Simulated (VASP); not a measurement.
# Hf2SnC under strain, part 4 of 5

How does the pressure of Hf2SnC answer to a change of volume? The bands are shown for each cell. All runs use PBEsol. Left out of this account: at least 1 further run (fields: a reference on another mesh). The start is a computed cell from the Materials Project.

VASP 6.6.1; PBEsol; plane waves and PAW (Hf_pv, Sn_d, C).

Still holding for the runs below: Spin-orbit coupling is off here; it can split and shift levels that hold much weight on Hf and Sn by tenths of an eV or more.

So far, pressure (GPa): step 2 (bands, cell as listed) -2.95; step 3 (cell volume +4.0 %) -8.60; step 4 (cell volume +8.0 %) -13.2; step 5 (bands, sheared, principal strains -2.1, -0.2, +2.4 %) -2.70.

## (6) Bands, volume times 0.96

The cell is compressed evenly, with fractional positions held.

The input, INCAR:

```
SYSTEM = Hf2SnC
PREC = Accurate
ENCUT = 520
EDIFF = 1E-06
NELM = 100
ISMEAR = -1
SIGMA = 0.05
LREAL = .FALSE.
ALGO = Normal
GGA = PS
NBANDS = 59
LASPH = .TRUE.
LORBIT = 11
LWAVE = .FALSE.
LCHARG = .FALSE.
KPAR = 8
```

The input, POSCAR:

```
Hf2SnC
1.0
    3.2818296742      0.0000000000      0.0000000000
   -1.6409148371      2.8421478687      0.0000000000
    0.0000000000      0.0000000000     14.2214410477
Hf Sn C
4 2 2
Direct
    0.3333333300      0.6666666700      0.0843876500
    0.6666666700      0.3333333300      0.5843876500
    0.6666666700      0.3333333300      0.9156123500
    0.3333333300      0.6666666700      0.4156123500
    0.3333333300      0.6666666700      0.7500000000
    0.6666666700      0.3333333300      0.2500000000
    0.0000000000      0.0000000000      0.0000000000
    0.0000000000      0.0000000000      0.5000000000
```

The input, KPOINTS:

```
Automatic mesh
0
Gamma
10 10 2
0 0 0
```

The input, KPOINTS_OPT:

```
Line mode
12
Line-mode
Reciprocal
  0.00000000   0.00000000   0.00000000 GAMMA
  0.50000000   0.00000000   0.00000000 M

  0.50000000   0.00000000   0.00000000 M
  0.33333333   0.33333333   0.00000000 K

  0.33333333   0.33333333   0.00000000 K
  0.00000000   0.00000000   0.00000000 GAMMA

  0.00000000   0.00000000   0.00000000 GAMMA
  0.00000000   0.00000000   0.50000000 A

  0.00000000   0.00000000   0.50000000 A
  0.50000000   0.00000000   0.50000000 L

  0.50000000   0.00000000   0.50000000 L
  0.33333333   0.33333333   0.50000000 H

  0.33333333   0.33333333   0.50000000 H
  0.00000000   0.00000000   0.50000000 A

  0.50000000   0.00000000   0.50000000 L
  0.50000000   0.00000000   0.00000000 M

  0.33333333   0.33333333   0.00000000 K
  0.33333333   0.33333333   0.50000000 H
```

PAW data sets: Hf_pv, Sn_d and C (PBE family, release 64).

On the command line:

```sh
$ mpirun -np 8 vasp_std
```

Log:

```text
[... set-up lines as in an earlier step ...]
 entering main loop
       N       E                     dE             d eps       ncg     rms          rms(c)
DAV:   1     0.708812965787E+03    0.70881E+03   -0.35284E+04  3543   0.165E+03
DAV:   2     0.237849887613E+02   -0.68503E+03   -0.63746E+03  3312   0.503E+02
DAV:   3    -0.792772770972E+02   -0.10306E+03   -0.98091E+02  3764   0.146E+02
DAV:   4    -0.856620555532E+02   -0.63848E+01   -0.62799E+01  4216   0.353E+01
DAV:   5    -0.858657288833E+02   -0.20367E+00   -0.20316E+00  4189   0.684E+00    0.113E+02
DAV:   6    -0.765394635209E+02    0.93263E+01   -0.21084E+01  3951   0.176E+01    0.657E+01
DAV:   7    -0.767436841536E+02   -0.20422E+00   -0.66302E+00  3837   0.851E+00    0.198E+01
DAV:   8    -0.766799141583E+02    0.63770E-01   -0.54025E-01  3799   0.286E+00    0.379E+00
DAV:   9    -0.766614407429E+02    0.18473E-01   -0.87775E-02  4042   0.131E+00    0.148E+00
DAV:  10    -0.766601008947E+02    0.13398E-02   -0.18540E-02  3948   0.634E-01    0.649E-01
DAV:  11    -0.766599173169E+02    0.18358E-03   -0.16543E-03  4093   0.195E-01    0.195E-01
DAV:  12    -0.766599225140E+02   -0.51971E-05   -0.21012E-04  4162   0.511E-02    0.156E-01
DAV:  13    -0.766599069191E+02    0.15595E-04   -0.74535E-05  3826   0.296E-02    0.287E-02
DAV:  14    -0.766599064342E+02    0.48489E-06   -0.91946E-06  3568   0.103E-02
   1 F= -.76659906E+02 E0= -.76650651E+02  d E =-.185104E-01
 Start KPOINTS_OPT (optional k-point list driver)
k-point batch [1-28\108]
       N       E                     dE             ncg
DAV:   1     0.172413940292E+04   -0.60722E+05     3577
DAV:   2    -0.172208931675E+05   -0.18945E+05     3344
DAV:   3    -0.199790548599E+05   -0.27582E+04     3725
DAV:   4    -0.201436438133E+05   -0.16459E+03     4176
DAV:   5    -0.201491226945E+05   -0.54789E+01     4224
DAV:   6    -0.201493472566E+05   -0.22456E+00     4275
DAV:   7    -0.201493591516E+05   -0.11895E-01     4965
DAV:   8    -0.201493592049E+05   -0.53324E-04     4152
DAV:   9    -0.201493592059E+05   -0.97231E-06     2930
[...]
k-point batch [85-108\108]
       N       E                     dE             ncg
DAV:   1     0.195390521896E+04   -0.69646E+05     3099
DAV:   2    -0.140394002467E+05   -0.15993E+05     2864
DAV:   3    -0.164063742814E+05   -0.23670E+04     3115
DAV:   4    -0.165482650764E+05   -0.14189E+03     3616
DAV:   5    -0.165529275455E+05   -0.46625E+01     3624
DAV:   6    -0.165531241717E+05   -0.19663E+00     3786
DAV:   7    -0.165531319676E+05   -0.77960E-02     4136
DAV:   8    -0.165531320305E+05   -0.62858E-04     3784
DAV:   9    -0.165531320311E+05   -0.64542E-06     2480
```

Elapsed: 82 s, on 8 MPI ranks of Intel Xeon 6975P-C (Granite Rapids), shared host; peak memory 3.9 GiB.

Parts of OUTCAR (step 6):

```text
   ENCUT  =  520.0 eV  38.22 Ry    6.18 a.u.   6.10  6.10 26.44*2*pi/ulx,y,z

   NELECT =      76.0000    total number of electrons

 E-fermi :   7.6773

 k-point     1 :       0.0000    0.0000    0.0000
  band No.  band energies     occupation
    ...
     30       4.4308      2.00000
     31       4.4308      2.00000
     32       4.4623      2.00000
     33       4.4623      2.00000
     34       5.0706      2.00000
     35       7.7841      0.21118
     36       8.4517      0.00000
     37       8.5660      0.00000
     38       8.5660      0.00000
     39       8.6122      0.00000
    ...

  Total        3.0020953      3.0020953      4.0476232      0.0000000     -0.0000000      0.0000000
  in kB       36.2600792     36.2600792     48.8882342      0.0000000     -0.0000000      0.0000000
  external PRESSURE =      40.4694642 kB  Pullay stress =       0.0000000 kB

 POSITION                                       TOTAL-FORCE (eV/Angst)
 -----------------------------------------------------------------------------------
     -0.00000      1.89477      1.20011         0.000000     -0.000000      0.298030
      1.64091      0.94738      8.31083        -0.000000     -0.000000      0.298030
      1.64091      0.94738     13.02133        -0.000000      0.000000     -0.298030
     -0.00000      1.89477      5.91061        -0.000000     -0.000000     -0.298030
     -0.00000      1.89477     10.66608        -0.000000     -0.000000     -0.000000
      1.64091      0.94738      3.55536         0.000000      0.000000     -0.000000
      0.00000      0.00000      0.00000        -0.000000     -0.000000     -0.000000
      0.00000      0.00000      7.11072        -0.000000     -0.000000     -0.000000
 -----------------------------------------------------------------------------------
    total drift:                               -0.000008      0.000005     -0.000000

  FREE ENERGIE OF THE ION-ELECTRON SYSTEM (eV)
  ---------------------------------------------------
  free  energy   TOTEN  =       -76.6599064342 eV

  energy  without entropy=      -76.6413960317  energy(sigma->0) =      -76.65065123

[... 4 parts as in an earlier step ...]

[... 12 further parts left out ...]
```

Numbers from this step:

```yaml
scf_cycles: 14
irreducible_k_points: 28
symmetry_operations: 24
free_energy_toten: -76.6599 eV
energy_at_zero_smearing: -76.6507 eV
fermi_energy: 7.677 eV
pressure: 4.047 GPa
```

Electronic bands along the path, in eV, zero at the Fermi level; # counts the bands kept in this run:

| point | #11 | #12 | #13 | #14 | #15 | #16 | #17 | #18 |
| --- | --- | --- | --- | --- | --- | --- | --- | --- |
| Γ | 0.11 | 0.77 | 0.89 | 0.89 | 0.94 | 0.94 | 2.37 | 2.37 |
| 0.55 of the way | -1.56 | -1.17 | -1.14 | -0.85 | 1.34 | 1.38 | 1.81 | 2.08 |
| M | -2.23 | -2.07 | -2.03 | -2.02 | 1.35 | 1.58 | 2.26 | 2.48 |
| 0.45 of the way | -2.13 | -2.12 | -1.88 | -1.37 | -0.38 | 0.78 | 1.55 | 1.60 |
| K | -2.69 | -2.53 | -2.17 | -2.17 | -0.62 | 0.91 | 1.17 | 1.17 |
| 0.55 of the way | -1.37 | -0.80 | -0.54 | -0.35 | 0.45 | 0.49 | 1.60 | 1.61 |
| Γ | 0.11 | 0.77 | 0.89 | 0.89 | 0.94 | 0.94 | 2.37 | 2.37 |
| 0.45 of the way | 0.21 | 0.71 | 0.89 | 0.89 | 0.93 | 0.93 | 2.41 | 2.41 |
| A | 0.49 | 0.49 | 0.91 | 0.91 | 0.91 | 0.91 | 2.56 | 2.56 |
| 0.55 of the way | -1.42 | -1.42 | -0.92 | -0.92 | 1.48 | 1.48 | 1.61 | 1.61 |
| L | -2.15 | -2.15 | -2.02 | -2.02 | 1.87 | 1.87 | 1.90 | 1.90 |
| 0.55 of the way | -2.16 | -2.16 | -1.62 | -1.62 | -0.12 | -0.12 | 1.44 | 1.44 |
| H | -2.79 | -2.79 | -2.09 | -2.09 | 0.00 | 0.00 | 1.11 | 1.11 |
| 0.55 of the way | -1.21 | -1.21 | -0.07 | -0.07 | 0.12 | 0.12 | 1.79 | 1.79 |
| A | 0.49 | 0.49 | 0.91 | 0.91 | 0.91 | 0.91 | 2.56 | 2.56 |
| jump to L | -2.15 | -2.15 | -2.02 | -2.02 | 1.87 | 1.87 | 1.90 | 1.90 |
| 0.45 of the way | -2.20 | -2.10 | -2.03 | -2.02 | 1.54 | 1.67 | 2.10 | 2.27 |
| M | -2.23 | -2.07 | -2.03 | -2.02 | 1.35 | 1.58 | 2.26 | 2.48 |
| jump to K | -2.69 | -2.53 | -2.17 | -2.17 | -0.62 | 0.91 | 1.17 | 1.17 |
| 0.45 of the way | -2.74 | -2.60 | -2.13 | -2.13 | -0.48 | 0.61 | 1.14 | 1.14 |
| H | -2.79 | -2.79 | -2.09 | -2.09 | 0.00 | 0.00 | 1.11 | 1.11 |

Of the projections kept (Hf, Sn, C), the largest for each band there, as a share of the weight inside these atoms' spheres; weight between the spheres isn't counted:

| point | #11 | #12 | #13 | #14 | #15 | #16 | #17 | #18 |
| --- | --- | --- | --- | --- | --- | --- | --- | --- |
| Γ | Hf 0.88 | Hf 0.98 | Hf 0.99 | Hf 0.99 | Hf 1.00 | Hf 1.00 | Hf 0.90 | Hf 0.90 |
| M | Hf 0.64 | Hf 0.57 | Hf 0.98 | Hf 0.89 | Hf 0.79 | Hf 0.53 | Sn 0.55 | Hf 0.70 |
| K | Sn 0.50 | Hf 0.43 | Hf 0.63 | Hf 0.63 | Hf 0.93 | Hf 0.81 | Hf 0.79 | Hf 0.79 |
| Γ | Hf 0.88 | Hf 0.98 | Hf 0.99 | Hf 0.99 | Hf 1.00 | Hf 1.00 | Hf 0.90 | Hf 0.90 |
| A | Hf 0.93 | Hf 0.93 | Hf 0.99 | Hf 0.99 | Hf 0.99 | Hf 0.99 | Hf 0.93 | Hf 0.93 |
| L | Hf 0.64 | Hf 0.64 | Hf 0.90 | Hf 0.90 | Sn 0.49 | Sn 0.49 | Hf 0.74 | Hf 0.74 |

Force by atom:

| atom | x (eV/Å) | y (eV/Å) | z (eV/Å) | size |
| --- | --- | --- | --- | --- |
| Hf1 | 0.000 | 0.000 | 0.298 | 0.298 |
| Hf2 | 0.000 | 0.000 | 0.298 | 0.298 |
| Hf3 | 0.000 | 0.000 | -0.298 | 0.298 |
| Hf4 | 0.000 | 0.000 | -0.298 | 0.298 |
| Sn5 | 0.000 | 0.000 | 0.000 | 0.000 |
| Sn6 | 0.000 | 0.000 | 0.000 | 0.000 |
| C7 | 0.000 | 0.000 | 0.000 | 0.000 |
| C8 | 0.000 | 0.000 | 0.000 | 0.000 |

 The pressure is 4.05 GPa.

For the pressure, step 2 gave -2.95 GPa; this run, with cell volume -4.0 %, gives 4.05 GPa.

## (7) Bands, volume times 0.92

The cell is scaled evenly once more. A prediction first. A least-squares parabola for the 4 pressures of evenly scaled cells so far, P = -2.93 -157.7 t +322 t² GPa with t = ln(V/V₁) and V₁ the volume at scale 1, gives 12.45 GPa at t = -0.0834.

INCAR is that of step 6.

Edit POSCAR of step 6 so:

```diff
@@ -2,5 +2,5 @@
 1.0
-    3.2818296742      0.0000000000      0.0000000000
-   -1.6409148371      2.8421478687      0.0000000000
-    0.0000000000      0.0000000000     14.2214410477
+    3.2356005633      0.0000000000      0.0000000000
+   -1.6178002816      2.8021122842      0.0000000000
+    0.0000000000      0.0000000000     14.0211123768
 Hf Sn C
```

KPOINTS is that of step 6.

KPOINTS_OPT is that of step 6.

On the command line:

```sh
$ mpirun -np 8 vasp_std
```

Log:

```text
[... set-up lines as in an earlier step ...]
 entering main loop
       N       E                     dE             d eps       ncg     rms          rms(c)
DAV:   1     0.717463715505E+03    0.71746E+03   -0.35350E+04  3589   0.168E+03
DAV:   2     0.255272247998E+02   -0.69194E+03   -0.64473E+03  3320   0.502E+02
DAV:   3    -0.792263841122E+02   -0.10475E+03   -0.99411E+02  3728   0.147E+02
DAV:   4    -0.855801837650E+02   -0.63538E+01   -0.62513E+01  4192   0.354E+01
DAV:   5    -0.857792831429E+02   -0.19910E+00   -0.19852E+00  4112   0.678E+00    0.122E+02
DAV:   6    -0.762194150078E+02    0.95599E+01   -0.20776E+01  3955   0.185E+01    0.702E+01
DAV:   7    -0.764747822841E+02   -0.25537E+00   -0.70413E+00  3807   0.867E+00    0.208E+01
DAV:   8    -0.763938184940E+02    0.80964E-01   -0.56207E-01  3826   0.295E+00    0.398E+00
DAV:   9    -0.763760268876E+02    0.17792E-01   -0.86795E-02  4020   0.132E+00    0.132E+00
DAV:  10    -0.763748924746E+02    0.11344E-02   -0.18100E-02  3970   0.638E-01    0.488E-01
DAV:  11    -0.763747817639E+02    0.11071E-03   -0.15173E-03  4132   0.183E-01    0.160E-01
DAV:  12    -0.763747857758E+02   -0.40119E-05   -0.16778E-04  4213   0.463E-02    0.146E-01
DAV:  13    -0.763747735153E+02    0.12261E-04   -0.69431E-05  3716   0.281E-02    0.375E-02
DAV:  14    -0.763747723976E+02    0.11177E-05   -0.11031E-05  3484   0.111E-02    0.187E-02
DAV:  15    -0.763747722804E+02    0.11726E-06   -0.71130E-07  2479   0.417E-03
   1 F= -.76374772E+02 E0= -.76366028E+02  d E =-.174883E-01
 Start KPOINTS_OPT (optional k-point list driver)
k-point batch [1-28\108]
       N       E                     dE             ncg
DAV:   1     0.293363874747E+04   -0.59818E+05     3583
DAV:   2    -0.162433107270E+05   -0.19177E+05     3336
DAV:   3    -0.190954702528E+05   -0.28522E+04     3751
DAV:   4    -0.192653948906E+05   -0.16992E+03     4184
DAV:   5    -0.192707941107E+05   -0.53992E+01     4176
DAV:   6    -0.192710197010E+05   -0.22559E+00     4391
DAV:   7    -0.192710292415E+05   -0.95405E-02     4872
DAV:   8    -0.192710292902E+05   -0.48730E-04     4239
DAV:   9    -0.192710292910E+05   -0.79195E-06     2853
[...]
k-point batch [85-108\108]
       N       E                     dE             ncg
DAV:   1     0.297038314814E+04   -0.69154E+05     3119
DAV:   2    -0.132578603494E+05   -0.16228E+05     2872
DAV:   3    -0.156638266149E+05   -0.24060E+04     3112
DAV:   4    -0.158052912479E+05   -0.14146E+03     3592
DAV:   5    -0.158097807822E+05   -0.44895E+01     3608
DAV:   6    -0.158099727068E+05   -0.19192E+00     3720
DAV:   7    -0.158099806232E+05   -0.79164E-02     4165
DAV:   8    -0.158099806764E+05   -0.53221E-04     3725
DAV:   9    -0.158099806770E+05   -0.60683E-06     2448
```

The job ended after 89 s (8 MPI ranks; peak memory 3.8 GiB).

From OUTCAR (step 7):

```text
   ENCUT  =  520.0 eV  38.22 Ry    6.18 a.u.   6.02  6.02 26.07*2*pi/ulx,y,z

   NELECT =      76.0000    total number of electrons

 E-fermi :   8.0749

 k-point     1 :       0.0000    0.0000    0.0000
  band No.  band energies     occupation
    ...
     30       4.7144      2.00000
     31       4.7144      2.00000
     32       4.7485      2.00000
     33       4.7485      2.00000
     34       5.4076      2.00000
     35       8.2277      0.08992
     36       8.8742      0.00000
     37       8.9929      0.00000
     38       8.9929      0.00000
     39       9.0403      0.00000
    ...

  Total        9.5147286      9.5147286     11.1674359      0.0000000      0.0000000      0.0000000
  in kB      119.9179186    119.9179185    140.7476479      0.0000000      0.0000000      0.0000000
  external PRESSURE =     126.8611617 kB  Pullay stress =       0.0000000 kB

 POSITION                                       TOTAL-FORCE (eV/Angst)
 -----------------------------------------------------------------------------------
     -0.00000      1.86807      1.18321         0.000000      0.000000      0.745449
      1.61780      0.93404      8.19376        -0.000000     -0.000000      0.745449
      1.61780      0.93404     12.83790        -0.000000     -0.000000     -0.745449
     -0.00000      1.86807      5.82735        -0.000000      0.000000     -0.745449
     -0.00000      1.86807     10.51583        -0.000000      0.000000      0.000000
      1.61780      0.93404      3.50528         0.000000     -0.000000      0.000000
      0.00000      0.00000      0.00000        -0.000000      0.000000      0.000000
      0.00000      0.00000      7.01056         0.000000      0.000000      0.000000
 -----------------------------------------------------------------------------------
    total drift:                               -0.000008      0.000005     -0.000000

  FREE ENERGIE OF THE ION-ELECTRON SYSTEM (eV)
  ---------------------------------------------------
  free  energy   TOTEN  =       -76.3747722804 eV

  energy  without entropy=      -76.3572839367  energy(sigma->0) =      -76.36602811

[... 4 parts as in an earlier step ...]

[... 12 further parts left out ...]
```

This step gave:

| Property | Result |
| --- | --- |
| SCF cycles | 15 |
| free energy (TOTEN) | -76.3748 eV |
| energy at zero smearing | -76.3660 eV |
| Fermi energy | 8.075 eV |
| pressure | 12.69 GPa |

Electronic bands along the path, in eV, zero at the Fermi level; # counts the bands kept in this run:

| point | #11 | #12 | #13 | #14 | #15 | #16 | #17 | #18 |
| --- | --- | --- | --- | --- | --- | --- | --- | --- |
| Γ | 0.15 | 0.80 | 0.92 | 0.92 | 0.97 | 0.97 | 2.49 | 2.49 |
| 0.45 of the way | -1.09 | -0.86 | -0.39 | -0.31 | 1.22 | 1.37 | 1.85 | 1.90 |
| M | -2.22 | -2.13 | -2.12 | -2.06 | 1.48 | 1.66 | 2.39 | 2.64 |
| 0.45 of the way | -2.12 | -2.12 | -1.97 | -1.44 | -0.38 | 0.86 | 1.62 | 1.72 |
| K | -2.71 | -2.60 | -2.19 | -2.19 | -0.66 | 0.93 | 1.25 | 1.25 |
| 0.55 of the way | -1.42 | -0.86 | -0.52 | -0.38 | 0.45 | 0.52 | 1.67 | 1.71 |
| Γ | 0.15 | 0.80 | 0.92 | 0.92 | 0.97 | 0.97 | 2.49 | 2.49 |
| 0.45 of the way | 0.25 | 0.74 | 0.92 | 0.92 | 0.96 | 0.96 | 2.53 | 2.53 |
| A | 0.52 | 0.52 | 0.94 | 0.94 | 0.94 | 0.94 | 2.68 | 2.68 |
| 0.55 of the way | -1.46 | -1.46 | -0.96 | -0.96 | 1.56 | 1.56 | 1.69 | 1.69 |
| L | -2.16 | -2.16 | -2.09 | -2.09 | 1.97 | 1.97 | 2.04 | 2.04 |
| 0.45 of the way | -2.14 | -2.14 | -1.68 | -1.68 | 0.16 | 0.16 | 1.73 | 1.73 |
| H | -2.85 | -2.85 | -2.09 | -2.09 | -0.01 | -0.01 | 1.19 | 1.19 |
| 0.45 of the way | -1.70 | -1.70 | -0.59 | -0.59 | -0.14 | -0.14 | 1.67 | 1.67 |
| A | 0.52 | 0.52 | 0.94 | 0.94 | 0.94 | 0.94 | 2.68 | 2.68 |
| jump to L | -2.16 | -2.16 | -2.09 | -2.09 | 1.97 | 1.97 | 2.04 | 2.04 |
| 0.55 of the way | -2.20 | -2.13 | -2.12 | -2.07 | 1.61 | 1.73 | 2.26 | 2.49 |
| M | -2.22 | -2.13 | -2.12 | -2.06 | 1.48 | 1.66 | 2.39 | 2.64 |
| jump to K | -2.71 | -2.60 | -2.19 | -2.19 | -0.66 | 0.93 | 1.25 | 1.25 |
| 0.45 of the way | -2.78 | -2.67 | -2.14 | -2.14 | -0.50 | 0.62 | 1.23 | 1.23 |
| H | -2.85 | -2.85 | -2.09 | -2.09 | -0.01 | -0.01 | 1.19 | 1.19 |

Of the projections kept (Hf, Sn, C), the largest for each band there, as a share of the weight inside these atoms' spheres; weight between the spheres isn't counted:

| point | #11 | #12 | #13 | #14 | #15 | #16 | #17 | #18 |
| --- | --- | --- | --- | --- | --- | --- | --- | --- |
| Γ | Hf 0.89 | Hf 0.98 | Hf 0.99 | Hf 0.99 | Hf 1.00 | Hf 1.00 | Hf 0.90 | Hf 0.90 |
| M | Hf 0.76 | Hf 0.97 | Hf 0.77 | Hf 0.57 | Hf 0.77 | Hf 0.53 | Sn 0.54 | Hf 0.69 |
| K | Sn 0.49 | Hf 0.44 | Hf 0.64 | Hf 0.64 | Hf 0.93 | Hf 0.80 | Hf 0.78 | Hf 0.78 |
| Γ | Hf 0.89 | Hf 0.98 | Hf 0.99 | Hf 0.99 | Hf 1.00 | Hf 1.00 | Hf 0.90 | Hf 0.90 |
| A | Hf 0.94 | Hf 0.94 | Hf 0.99 | Hf 0.99 | Hf 0.99 | Hf 0.99 | Hf 0.93 | Hf 0.93 |
| L | Hf 0.87 | Hf 0.87 | Hf 0.66 | Hf 0.66 | Sn 0.49 | Sn 0.49 | Hf 0.73 | Hf 0.73 |

Force by atom:

| atom | x (eV/Å) | y (eV/Å) | z (eV/Å) | size |
| --- | --- | --- | --- | --- |
| Hf1 | 0.000 | 0.000 | 0.745 | 0.745 |
| Hf2 | 0.000 | 0.000 | 0.745 | 0.745 |
| Hf3 | 0.000 | 0.000 | -0.745 | 0.745 |
| Hf4 | 0.000 | 0.000 | -0.745 | 0.745 |
| Sn5 | 0.000 | 0.000 | 0.000 | 0.000 |
| Sn6 | 0.000 | 0.000 | 0.000 | 0.000 |
| C7 | 0.000 | 0.000 | 0.000 | 0.000 |
| C8 | 0.000 | 0.000 | 0.000 | 0.000 |

 The pressure is 12.69 GPa. The parabola predicted 12.45 GPa, -0.23 GPa off.

(Continued in part 5 of 5.)

[Lines on the potential files, build, host, timing and source positions are cut from VASP's logs without a mark.]

[Logs are printed without paths, hosts, clocks, repeated set-up lines and the standing remarks that a program may print on its own settings, such as how far it seeks lower states.]

[Hosts, paths, dates, database ids (printed as entryN), source tags and the programs' standing remarks are cut or masked in the printed files.]

[A measured line is paired with the nearest computed mode of its activity, which favours agreement.]

[In band tables of VASP the shares of atoms and orbitals are scaled to a sum of 1 inside the atoms' spheres.]
